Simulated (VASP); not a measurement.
# SrAgO3 (Pm-3m) in VASP: single point with PBEsol+D3(BJ)

Aim: the single point of SrAgO3 with PBEsol+D3(BJ).

All numbers are computed with VASP 6.6.1; they aren't measurements. Logs are shortened: lines on timing, memory, paths and dates and some standing lists are left out, and cuts for length are marked.

### Step 1. The cell of the first run

The structure is cubic, space group Pm-3m (No. 221). Conventional cell: a = 4.110 Å, b = 4.110 Å, c = 4.110 Å, α = 90.00°, β = 90.00°, γ = 90.00°. Within 3.8 Å of Sr (site symmetry m-3m) lie 12 O at 2.91 Å and 8 Ag at 3.56 Å. Ag (site symmetry m-3m) has 6 O at 2.06 Å within 2.7 Å. Within 2.7 Å of O (site symmetry 4/mmm) lie 2 Ag at 2.06 Å.

### Step 2. Single point, PBEsol+D3(BJ)

Input file INCAR:

```
ALGO = Normal
EDIFF = 1E-7
ENCUT = 520
GGA = PS
ISIF = 2
ISMEAR = 1
IVDW = 12
LASPH = T
LCHARG = F
LREAL = F
LWAVE = F
NBANDS = 28
NELM = 60
PREC = Accurate
SIGMA = 0.15
```

Input file KPOINTS:

```
k-points
0
Gamma
  6 6 6
```

Input file POSCAR:

```
SrAgO3
1.0
    4.1102480000      0.0000000000      0.0000000000
    0.0000000000      4.1102480000      0.0000000000
    0.0000000000      0.0000000000      4.1102480000
Sr Ag O
1 1 3
Direct
    0.0000000000      0.0000000000      0.0000000000
    0.5000000000      0.5000000000      0.5000000000
    0.5000000000      0.5000000000      0.0000000000
    0.5000000000      0.0000000000      0.5000000000
    0.0000000000      0.5000000000      0.5000000000
```

Potentials or basis: VASP PAW PBE potentials, release 64 (Sr_sv, Ag, O).

Command:

```bash
> cat potpaw_PBE.64/Sr_sv/POTCAR potpaw_PBE.64/Ag/POTCAR potpaw_PBE.64/O/POTCAR > POTCAR
> mpirun -np 1 vasp_std > vasp.out
```

OUTCAR:

```text
EDIFF = 1E-7
   ENCUT = 520
   GGA = PS
   ISIF = 2
   ISMEAR = 1
   IVDW = 12
   LASPH = T
   LREAL = F
   NELM = 60
   PREC = Accurate
 IVDW          = 12

 ion  position               nearest neighbor table
   1  0.000  0.000  0.000-   3 2.91   4 2.91   5 2.91   4 2.91   5 2.91   3 2.91   5 2.91   5 2.91
                             3 2.91   4 2.91   4 2.91   3 2.91   2 3.56   2 3.56   2 3.56   2 3.56
   2  0.500  0.500  0.500-   3 2.06   4 2.06   5 2.06   3 2.06   4 2.06   5 2.06   1 3.56   1 3.56
                             1 3.56   1 3.56   1 3.56   1 3.56   1 3.56   1 3.56
   3  0.500  0.500  0.000-   2 2.06   2 2.06   1 2.91   1 2.91   1 2.91   1 2.91
   4  0.500  0.000  0.500-   2 2.06   2 2.06   1 2.91   1 2.91   1 2.91   1 2.91
   5  0.000  0.500  0.500-   2 2.06   2 2.06   1 2.91   1 2.91   1 2.91   1 2.91

  LATTYP: Found a simple cubic cell.
 ALAT       =     4.1102480000

  Lattice vectors:

 A1 = (   4.1102480000,   0.0000000000,   0.0000000000)
 A2 = (   0.0000000000,   4.1102480000,   0.0000000000)
 A3 = (   0.0000000000,   0.0000000000,   4.1102480000)

Analysis of symmetry for initial positions (statically):
=====================================================================
 Subroutine PRICEL returns:
 Original cell was already a primitive cell.

 Routine SETGRP: Setting up the symmetry group for a
 simple cubic supercell.

 Subroutine GETGRP returns: Found 48 space group operations
 (whereof 48 operations were pure point group operations)
 out of a pool of 48 trial point group operations.

The static configuration has the point symmetry O_h .

Analysis of symmetry for dynamics (positions and initial velocities):
=====================================================================
 Subroutine PRICEL returns:
 Original cell was already a primitive cell.

 Routine SETGRP: Setting up the symmetry group for a
 simple cubic supercell.

 Subroutine GETGRP returns: Found 48 space group operations
 (whereof 48 operations were pure point group operations)
 out of a pool of 48 trial point group operations.

The dynamic configuration has the point symmetry O_h .

 Subroutine INISYM returns: Found 48 space group operations
 (whereof 48 operations are pure point group operations),
 and found     1 'primitive' translations

----------------------------------------------------------------------------------------

                                     Primitive cell

  volume of cell :      69.4391

  direct lattice vectors                    reciprocal lattice vectors
     4.110248000  0.000000000  0.000000000     0.243294322  0.000000000  0.000000000
     0.000000000  4.110248000  0.000000000     0.000000000  0.243294322  0.000000000
     0.000000000  0.000000000  4.110248000     0.000000000  0.000000000  0.243294322

  length of vectors
     4.110248000  4.110248000  4.110248000     0.243294322  0.243294322  0.243294322

  position of ions in fractional coordinates (direct lattice)
     0.000000000  0.000000000  0.000000000
     0.500000000  0.500000000  0.500000000
     0.500000000  0.500000000  0.000000000
     0.500000000  0.000000000  0.500000000
     0.000000000  0.500000000  0.500000000

  ion indices of the primitive-cell ions
   primitive index   ion index
                 1           1
                 2           2
                 3           3
                 4           4
                 5           5

----------------------------------------------------------------------------------------

 KPOINTS: k-points

Automatic generation of k-mesh.
 Grid dimensions read from file:
 generate k-points for:    6    6    6

 Generating k-lattice:

  Cartesian coordinates                     Fractional coordinates (reciprocal lattice)
     0.040549054  0.000000000  0.000000000     0.166666667  0.000000000  0.000000000
     0.000000000  0.040549054  0.000000000     0.000000000  0.166666667  0.000000000
     0.000000000  0.000000000  0.040549054     0.000000000  0.000000000  0.166666667

  Length of vectors
     0.040549054  0.040549054  0.040549054

  Shift w.r.t. Gamma in fractional coordinates (k-lattice)
     0.000000000  0.000000000  0.000000000

 Subroutine IBZKPT returns following result:
 ===========================================

 Found     20 irreducible k-points:

 Following reciprocal coordinates:
            Coordinates               Weight
  0.000000  0.000000  0.000000      1.000000
  0.166667  0.000000  0.000000      6.000000
  0.333333  0.000000  0.000000      6.000000
  0.500000  0.000000  0.000000      3.000000
  0.166667  0.166667  0.000000     12.000000
  0.333333  0.166667  0.000000     24.000000
[... 12 lines left out ...]
  0.500000  0.500000  0.333333      6.000000
  0.500000  0.500000  0.500000      1.000000
   k-points           NKPTS =     20   k-points in BZ     NKDIM =     20   number of bands    NBANDS=     28
   number of dos      NEDOS =    301   number of ions     NIONS =      5
   total plane-waves  NPLWV =  32768
   dimension x,y,z NGX =    32 NGY =   32 NGZ =   32
   dimension x,y,z NGXF=    64 NGYF=   64 NGZF=   64
   ions per type =               1   1   3
   NGX,Y,Z   is equivalent  to a cutoff of  12.94, 12.94, 12.94 a.u.
   NGXF,Y,Z  is equivalent  to a cutoff of  25.89, 25.89, 25.89 a.u.
 SYSTEM =  unknown system
   PREC   = accura    normal or accurate (medium, high low for compatibility)
   ISTART =      0    job   : 0-new  1-cont  2-samecut
   ICHARG =      2    charge: 1-file 2-atom 10-const
   ISPIN  =      1    spin polarized calculation?
   LNONCOLLINEAR =      F non collinear calculations
   LSORBIT =      F    spin-orbit coupling
   LASPH  =      T    aspherical Exc in radial PAW
   ENCUT  =  520.0 eV  38.22 Ry    6.18 a.u.   7.64  7.64  7.64*2*pi/ulx,y,z
   NELM   =     60;   NELMIN=  2; NELMDL= -5     # of ELM steps
   EDIFF  = 0.1E-06   stopping-criterion for ELM
   LREAL  =      F    real-space projection
   EDIFFG = 0.1E-05   stopping-criterion for IOM
   NSW    =      0    number of steps for IOM
   IBRION =     -1    ionic relax: 0-MD 1-quasi-New 2-CG
   NFREE  =      0    steps in history (QN), initial steepest desc. (CG)
   ISIF   =      2    stress and relaxation
   ISYM   =      2    0-nonsym 1-usesym 2-fastsym
   POTIM  = 0.5000    time-step for ionic-motion
   TEBEG  =    0.0;   TEEND  =   0.0 temperature during run
   PSTRESS=    0.0 pullay stress
   NELECT =      39.0000    total number of electrons
   NUPDOWN=      -1.0000    fix difference up-down
   EMIN   =  10.00;   EMAX   =-10.00  energy-range for DOS
   EFERMI =   0.00;   METHOD = LEGACY
   ISMEAR =     1;   SIGMA  =   0.15  broadening in eV -4-tet -1-fermi 0-gaus
   EFERMI_NEDOS =   21; number of points for ismear=-14 and -15
   IALGO  =     38    algorithm
   IMIX   =      4    mixing-type and parameters
     AMIX     =   0.40;   BMIX     =  1.00
     AMIX_MAG =   1.60;   BMIX_MAG =  1.00
  volume/ion in A,a.u.               =      13.89        93.72
  Fermi-wavevector in a.u.,A,eV,Ry     =   1.350709  2.552469 24.822657  1.824414
  Thomas-Fermi vector in A             =   2.478191
   LORBIT       =      0    0 simple, 1 ext, 2 COOP (PROOUT), +10 PAW based schemes
   GGA     = PS    functional components
   LHFCALC =     F    Hartree Fock is set to
   AEXX    =    0.0000 exact exchange contribution
   IVDW    =    12    specifies the selected vdW correction
   LEPSILON=     F    determine dielectric tensor
   LRPA    =     F    only Hartree local field effects (RPA)
 non-spin polarized calculation
 Methfessel and Paxton  Order N= 1 SIGMA  =   0.15
  energy-cutoff  :      520.00
  volume of cell :       69.44
 maximum number of plane-waves:      1890
 NGX is ok and might be reduce to    32
   NGX = 15   NGY = 15   NGZ = 15

 number of electron      39.0000018 magnetization

 Free energy of the ion-electron system (eV)
  ---------------------------------------------------
  ext. energy  EPLUGINS =         0.00000000
  ---------------------------------------------------
  free energy    TOTEN  =       -26.12871556 eV

  energy without entropy =      -26.12950704  energy(sigma->0) =      -26.12897939

 E-fermi :   2.7227     XC(G=0): -10.9449

 val. band max:        2.6960156213   @ k =   0.5000   0.5000   0.1667
 cond. band min:       2.7284601643   @ k =   0.5000   0.5000   0.3333
 fundamental gap:      0.0324445430
 Fermi energy:         2.7226616259

 k-point     1 :       0.0000    0.0000    0.0000
  band No.  band energies     occupation
      1     -30.0535      2.00000
      2     -14.4729      2.00000
      3     -13.5775      2.00000
      4     -13.5775      2.00000
      5     -12.0203      2.00000
      6     -12.0203      2.00000
[... 20 lines left out ...]
     27      10.5684      0.00000
     28      11.9683      0.00000

 k-point     2 :       0.1667    0.0000    0.0000
  band No.  band energies     occupation
      1     -30.0508      2.00000
      2     -14.4572      2.00000
      3     -13.5939      2.00000
      4     -13.5717      2.00000
      5     -12.0135      2.00000
      6     -12.0135      2.00000
[... 20 lines left out ...]
     27      10.7970      0.00000
     28      12.3119      0.00000

 k-point     3 :       0.3333    0.0000    0.0000
  band No.  band energies     occupation
      1     -30.0455      2.00000
      2     -14.4687      2.00000
      3     -13.5602      2.00000
      4     -13.5468      2.00000
      5     -11.9997      2.00000
      6     -11.9997      2.00000
[... 20 lines left out ...]
     27      11.2607      0.00000
     28      13.0254      0.00000

 k-point     4 :       0.5000    0.0000    0.0000
  band No.  band energies     occupation
      1     -30.0428      2.00000
      2     -14.4931      2.00000
      3     -13.5545      2.00000
      4     -13.4887      2.00000
      5     -11.9929      2.00000
      6     -11.9929      2.00000
[... 454 lines left out ...]
     27      12.4248      0.00000
     28      14.3691      0.00000

 k-point    19 :       0.5000    0.5000    0.3333
  band No.  band energies     occupation
      1     -30.0265      2.00000
      2     -13.5703      2.00000
      3     -13.5369      2.00000
      4     -13.5369      2.00000
      5     -12.1202      2.00000
      6     -12.0693      2.00000
[... 20 lines left out ...]
     27      12.1884      0.00000
     28      14.9286      0.00000

 k-point    20 :       0.5000    0.5000    0.5000
  band No.  band energies     occupation
      1     -30.0243      2.00000
      2     -13.4570      2.00000
      3     -13.4570      2.00000
      4     -13.4570      2.00000
      5     -12.1711      2.00000
      6     -12.1711      2.00000
[... 20 lines left out ...]
     27      11.9583      0.00000
     28      15.4424      0.00000

------------------------ aborting loop because EDIFF is reached ----------------------------------------

 Edisp (eV)   -1.03742

 E8    (eV) :    -0.6831

  FORCE on cell =-STRESS in cart. coord.  units (eV):
  Direction    XX          YY          ZZ          XY          YZ          ZX
  --------------------------------------------------------------------------------------
  -------------------------------------------------------------------------------------
  Total      -4.46033    -4.46033    -4.46033    -0.00000    -0.00000    -0.00000
  in kB    -102.91375  -102.91375  -102.91375    -0.00000    -0.00000    -0.00000
  external pressure =     -102.91 kB  Pullay stress =        0.00 kB

 VOLUME and BASIS-vectors are now :
 -----------------------------------------------------------------------------
  energy-cutoff  :      520.00
  volume of cell :       69.44
      direct lattice vectors                 reciprocal lattice vectors
     4.110248000  0.000000000  0.000000000     0.243294322  0.000000000  0.000000000
     0.000000000  4.110248000  0.000000000     0.000000000  0.243294322  0.000000000
     0.000000000  0.000000000  4.110248000     0.000000000  0.000000000  0.243294322

 POSITION                                       TOTAL-FORCE (eV/Angst)
 -----------------------------------------------------------------------------------
      0.00000      0.00000      0.00000         0.000000      0.000000      0.000000
      2.05512      2.05512      2.05512         0.000000      0.000000      0.000000
      2.05512      2.05512      0.00000         0.000000      0.000000      0.000000
      2.05512      0.00000      2.05512         0.000000      0.000000      0.000000
      0.00000      2.05512      2.05512         0.000000      0.000000      0.000000
 -----------------------------------------------------------------------------------
    total drift:                                0.000000     -0.000000     -0.000000

  FREE ENERGIE OF THE ION-ELECTRON SYSTEM (eV)
  ---------------------------------------------------
  free  energy   TOTEN  =       -27.1661346476 eV

  energy  without entropy=      -27.1669261238  energy(sigma->0) =      -27.16639847
```

Wall time 24 s (1 thread of Intel Xeon Platinum 8559C (Emerald Rapids), shared host); peak memory 0.2 GiB.

Results:

```
Free energy                : -27.1661 eV
Pressure                   : -10.3 GPa
Dispersion energy per atom : -0.207 eV
```

Levels at points of the mesh, in eV from the Fermi level:
| k point | band 18 | band 19 | band 20 | band 21 | band 22 | band 23 |
| --- | --- | --- | --- | --- | --- | --- |
| (0.00, 0.00, 0.00) | -0.90 | -0.65 | -0.65 | -0.65 | 4.72 | 5.49 |
| (0.50, 0.00, 0.00) | -0.94 | -0.23 | -0.23 | 0.40 | 6.86 | 6.98 |
| (0.50, 0.50, 0.00) | -0.48 | -0.48 | -0.04 | 2.89 | 7.36 | 7.79 |
| (0.50, 0.50, 0.50) | 0.02 | 0.02 | 2.90 | 2.90 | 6.49 | 6.49 |

Caveat: three body term missing; the PAW data sets were made with another functional, which shifts forces and pressure a little; an odd number of electrons without spin polarisation forces a metal; a magnetic or distorted state may lie lower; pairwise dispersion overbinds metals, which lowers pressure and volume.
